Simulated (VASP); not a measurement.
# YSb (Fm-3m) in VASP: a series of runs, part 2 of 3

VASP 6.6.1. Earlier steps stand in the parts before.

**4. Single point, PBE+D3(BJ)**

This run uses another cell than the first one, of 28.71 Å³/atom.

Input file INCAR:

```
  PREC = Accurate
  ENCUT = 520
  EDIFF = 1E-6
  ISMEAR = 0
  SIGMA = 0.1
  LREAL = F
  LASPH = T
  NELM = 80
  ALGO = Normal
  ISIF = 2
  LWAVE = F
  LCHARG = F
  GGA = PE
  IVDW = 12
  NBANDS = 15
```

Input file KPOINTS:

```
Automatic mesh
0
Gamma
  10 10 10
```

Input file POSCAR:

```
YSb
1.0
    0.0000000000      3.0620637205      3.0620637205
    3.0620637205      0.0000000000      3.0620637205
    3.0620637205      3.0620637205      0.0000000000
Y Sb
1 1
Direct
    0.5000000000      0.5000000000      0.5000000000
    0.0000000000      0.0000000000      0.0000000000
```

Potentials or basis: VASP PAW PBE potentials, release 64 (Y_sv, Sb).

On the command line:

```sh
$ cat potpaw_PBE.64/Y_sv/POTCAR potpaw_PBE.64/Sb/POTCAR > POTCAR
$ mpirun -np 1 vasp_std > vasp.out
```

OUTCAR:

```text
PREC = Accurate
   ENCUT = 520
   EDIFF = 1E-6
   ISMEAR = 0
   LREAL = F
   LASPH = T
   NELM = 80
   ISIF = 2
   GGA = PE
   IVDW = 12
 IVDW          = 12

 ion  position               nearest neighbor table
   1  0.500  0.500  0.500-   2 3.06   2 3.06   2 3.06   2 3.06   2 3.06   2 3.06
   2  0.000  0.000  0.000-   1 3.06   1 3.06   1 3.06   1 3.06   1 3.06   1 3.06

  LATTYP: Found a face centered cubic cell.
 ALAT       =     6.1241274410

  Lattice vectors:

 A1 = (   0.0000000000,   3.0620637205,   3.0620637205)
 A2 = (   3.0620637205,   0.0000000000,   3.0620637205)
 A3 = (   3.0620637205,   3.0620637205,   0.0000000000)

Analysis of symmetry for initial positions (statically):
=====================================================================
 Subroutine PRICEL returns:
 Original cell was already a primitive cell.

 Routine SETGRP: Setting up the symmetry group for a
 face centered cubic supercell.

 Subroutine GETGRP returns: Found 48 space group operations
 (whereof 48 operations were pure point group operations)
 out of a pool of 48 trial point group operations.

The static configuration has the point symmetry O_h .

Analysis of symmetry for dynamics (positions and initial velocities):
=====================================================================
 Subroutine PRICEL returns:
 Original cell was already a primitive cell.

 Routine SETGRP: Setting up the symmetry group for a
 face centered cubic supercell.

 Subroutine GETGRP returns: Found 48 space group operations
 (whereof 48 operations were pure point group operations)
 out of a pool of 48 trial point group operations.

The dynamic configuration has the point symmetry O_h .

 Subroutine INISYM returns: Found 48 space group operations
 (whereof 48 operations are pure point group operations),
 and found     1 'primitive' translations

----------------------------------------------------------------------------------------

                                     Primitive cell

  volume of cell :      57.4213

  direct lattice vectors                    reciprocal lattice vectors
     0.000000000  3.062063720  3.062063720    -0.163288568  0.163288568  0.163288568
     3.062063720  0.000000000  3.062063720     0.163288568 -0.163288568  0.163288568
     3.062063720  3.062063720  0.000000000     0.163288568  0.163288568 -0.163288568

  length of vectors
     4.330412042  4.330412042  4.330412042     0.282824096  0.282824096  0.282824096

  position of ions in fractional coordinates (direct lattice)
     0.500000000  0.500000000  0.500000000
     0.000000000  0.000000000  0.000000000

  ion indices of the primitive-cell ions
   primitive index   ion index
                 1           1
                 2           2

----------------------------------------------------------------------------------------

 KPOINTS: Automatic mesh

Automatic generation of k-mesh.
 Grid dimensions read from file:
 generate k-points for:   10   10   10

 Generating k-lattice:

[... 22 lines left out ...]
  0.400000  0.000000  0.000000      8.000000
  0.500000  0.000000  0.000000      4.000000
[... 16 lines left out ...]
  0.300000  0.300000  0.000000      6.000000
  0.400000  0.300000  0.000000     24.000000
 [... further k-points ...]
   k-points           NKPTS =     47   k-points in BZ     NKDIM =     47   number of bands    NBANDS=     15
   number of dos      NEDOS =    301   number of ions     NIONS =      2
   total plane-waves  NPLWV =  32768
   dimension x,y,z NGX =    32 NGY =   32 NGZ =   32
   dimension x,y,z NGXF=    64 NGYF=   64 NGZF=   64
   ions per type =               1   1
   NGX,Y,Z   is equivalent  to a cutoff of  12.28, 12.28, 12.28 a.u.
   NGXF,Y,Z  is equivalent  to a cutoff of  24.57, 24.57, 24.57 a.u.
 SYSTEM =  unknown system
   PREC   = accura    normal or accurate (medium, high low for compatibility)
   ISTART =      0    job   : 0-new  1-cont  2-samecut
   ICHARG =      2    charge: 1-file 2-atom 10-const
   ISPIN  =      1    spin polarized calculation?
   LNONCOLLINEAR =      F non collinear calculations
   LSORBIT =      F    spin-orbit coupling
   LASPH  =      T    aspherical Exc in radial PAW
   ENCUT  =  520.0 eV  38.22 Ry    6.18 a.u.   8.05  8.05  8.05*2*pi/ulx,y,z
   NELM   =     80;   NELMIN=  2; NELMDL= -5     # of ELM steps
   EDIFF  = 0.1E-05   stopping-criterion for ELM
   LREAL  =      F    real-space projection
   EDIFFG = 0.1E-04   stopping-criterion for IOM
   NSW    =      0    number of steps for IOM
   IBRION =     -1    ionic relax: 0-MD 1-quasi-New 2-CG
   NFREE  =      0    steps in history (QN), initial steepest desc. (CG)
   ISIF   =      2    stress and relaxation
   ISYM   =      2    0-nonsym 1-usesym 2-fastsym
   POTIM  = 0.5000    time-step for ionic-motion
   TEBEG  =    0.0;   TEEND  =   0.0 temperature during run
   PSTRESS=    0.0 pullay stress
   NELECT =      16.0000    total number of electrons
   NUPDOWN=      -1.0000    fix difference up-down
   EMIN   =  10.00;   EMAX   =-10.00  energy-range for DOS
   EFERMI =   0.00;   METHOD = LEGACY
   ISMEAR =     0;   SIGMA  =   0.10  broadening in eV -4-tet -1-fermi 0-gaus
   EFERMI_NEDOS =   21; number of points for ismear=-14 and -15
   IALGO  =     38    algorithm
   IMIX   =      4    mixing-type and parameters
     AMIX     =   0.40;   BMIX     =  1.00
     AMIX_MAG =   1.60;   BMIX_MAG =  1.00
  volume/ion in A,a.u.               =      28.71       193.75
  Fermi-wavevector in a.u.,A,eV,Ry     =   1.069278  2.020642 15.556293  1.143355
  Thomas-Fermi vector in A             =   2.204952
   LORBIT       =      0    0 simple, 1 ext, 2 COOP (PROOUT), +10 PAW based schemes
   GGA     = PE    functional components
   LHFCALC =     F    Hartree Fock is set to
   AEXX    =    0.0000 exact exchange contribution
   IVDW    =    12    specifies the selected vdW correction
   LEPSILON=     F    determine dielectric tensor
   LRPA    =     F    only Hartree local field effects (RPA)
 non-spin polarized calculation
 Gauss-broadening in eV      SIGMA  =   0.10
  energy-cutoff  :      520.00
  volume of cell :       57.42
 maximum number of plane-waves:      1572
   NGX = 17   NGY = 17   NGZ = 17

 number of electron      16.0000000 magnetization

 Free energy of the ion-electron system (eV)
  ---------------------------------------------------
  ext. energy  EPLUGINS =         0.00000000
  ---------------------------------------------------
  free energy    TOTEN  =       -12.89884340 eV

  energy without entropy =      -12.89631946  energy(sigma->0) =      -12.89758143

 E-fermi :   5.4471     XC(G=0):  -9.8040

 val. band max:        5.3035309714   @ k =   0.3000   0.3000   0.0000
 cond. band min:       5.4566311937   @ k =   0.1000   0.0000   0.0000
 fundamental gap:      0.1531002223
 Fermi energy:         5.4471031624

 k-point     1 :       0.0000    0.0000    0.0000
  band No.  band energies     occupation
      1     -37.3995      2.00000
      2     -17.3697      2.00000
      3     -17.3697      2.00000
      4     -17.3697      2.00000
      5      -4.5796      2.00000
      6       6.1778      0.00000
      7       6.1778      0.00000
      8       6.1778      0.00000
      9       6.4744      0.00000
     10       6.4744      0.00000
     11       6.4744      0.00000
     12       7.1086      0.00000
     13       7.1086      0.00000
     14       9.6013      0.00000
[... 401 lines left out ...]
      2     -17.4468      2.00000
      3     -17.4008      2.00000
      4     -17.3978      2.00000
      5      -3.4678      2.00000
      6       2.3016      2.00000
      7       4.1054      2.00000
      8       4.5280      2.00000
      9       5.6517      0.00381
     10       8.0072      0.00000
     11       8.8940      0.00000
     12       9.1304      0.00000
     13       9.8672      0.00000
     14      10.3596      0.00000
     15      14.0532      0.00000

 [... further k-points ...]

------------------------ aborting loop because EDIFF is reached ----------------------------------------

 Edisp (eV)   -0.88149

 E8    (eV) :    -0.4375

  FORCE on cell =-STRESS in cart. coord.  units (eV):
  Direction    XX          YY          ZZ          XY          YZ          ZX
  --------------------------------------------------------------------------------------
  -------------------------------------------------------------------------------------
  Total       0.00148     0.00148     0.00148     0.00000     0.00000    -0.00000
  in kB       0.04124     0.04124     0.04124     0.00000     0.00000    -0.00000
  external pressure =        0.04 kB  Pullay stress =        0.00 kB

 VOLUME and BASIS-vectors are now :
 -----------------------------------------------------------------------------
  energy-cutoff  :      520.00
  volume of cell :       57.42
      direct lattice vectors                 reciprocal lattice vectors
     0.000000000  3.062063720  3.062063720    -0.163288568  0.163288568  0.163288568
     3.062063720  0.000000000  3.062063720     0.163288568 -0.163288568  0.163288568
     3.062063720  3.062063720  0.000000000     0.163288568  0.163288568 -0.163288568

 POSITION                                       TOTAL-FORCE (eV/Angst)
 -----------------------------------------------------------------------------------
      3.06206      3.06206      3.06206         0.000000      0.000000     -0.000000
      0.00000      0.00000      0.00000        -0.000000      0.000000      0.000000
 -----------------------------------------------------------------------------------
    total drift:                               -0.000000     -0.000000      0.000000

  FREE ENERGIE OF THE ION-ELECTRON SYSTEM (eV)
  ---------------------------------------------------
  free  energy   TOTEN  =       -13.7803287521 eV

  energy  without entropy=      -13.7778048158  energy(sigma->0) =      -13.77906678
```

stdout:

```text
POSCAR found type information on POSCAR Y Sb
 POSCAR found :  2 types and       2 ions
 scaLAPACK will be used
 LDA part: xc-table for (Slater+PW92), standard interpolation
 POSCAR, INCAR and KPOINTS ok, starting setup
 FFT: planning ... GRIDC
 FFT: planning ... GRID_SOFT
 FFT: planning ... GRID
 WAVECAR not read
 entering main loop
```

Run time: 32 s. Hardware: 1 thread of Intel Xeon 8259CL, shared host; peak memory 0.23 GiB.

What came out:

```
Free energy                : -13.7803 eV
Pressure                   : 0.0 GPa
Band gap on the k mesh     : zero (bands 8 and 9 overlap by 1.30 eV)
Dispersion energy per atom : -0.441 eV
```

Levels at points of the mesh, in eV from the Fermi level:
```csv
k point,band 4,band 5,band 6,band 7,band 8,band 9,band 10,band 11,band 12,band 13
"(0.00, 0.00, 0.00)",-22.82,-10.03,0.73,0.73,0.73,1.03,1.03,1.03,1.66,1.66
"(0.50, 0.00, 0.00)",-22.82,-8.47,-4.36,-1.90,-1.90,2.90,2.90,3.18,3.36,6.12
"(0.50, 0.50, 0.00)",-22.85,-8.81,-3.00,-0.78,-0.78,-0.57,2.52,2.98,3.60,3.60
```

Caveat: spin-orbit coupling is left out, which moves the levels of the heavy elements.

(Continued in part 3 of 3.)

The gap in the log of VASP goes by the Fermi energy; the results here count the filled bands.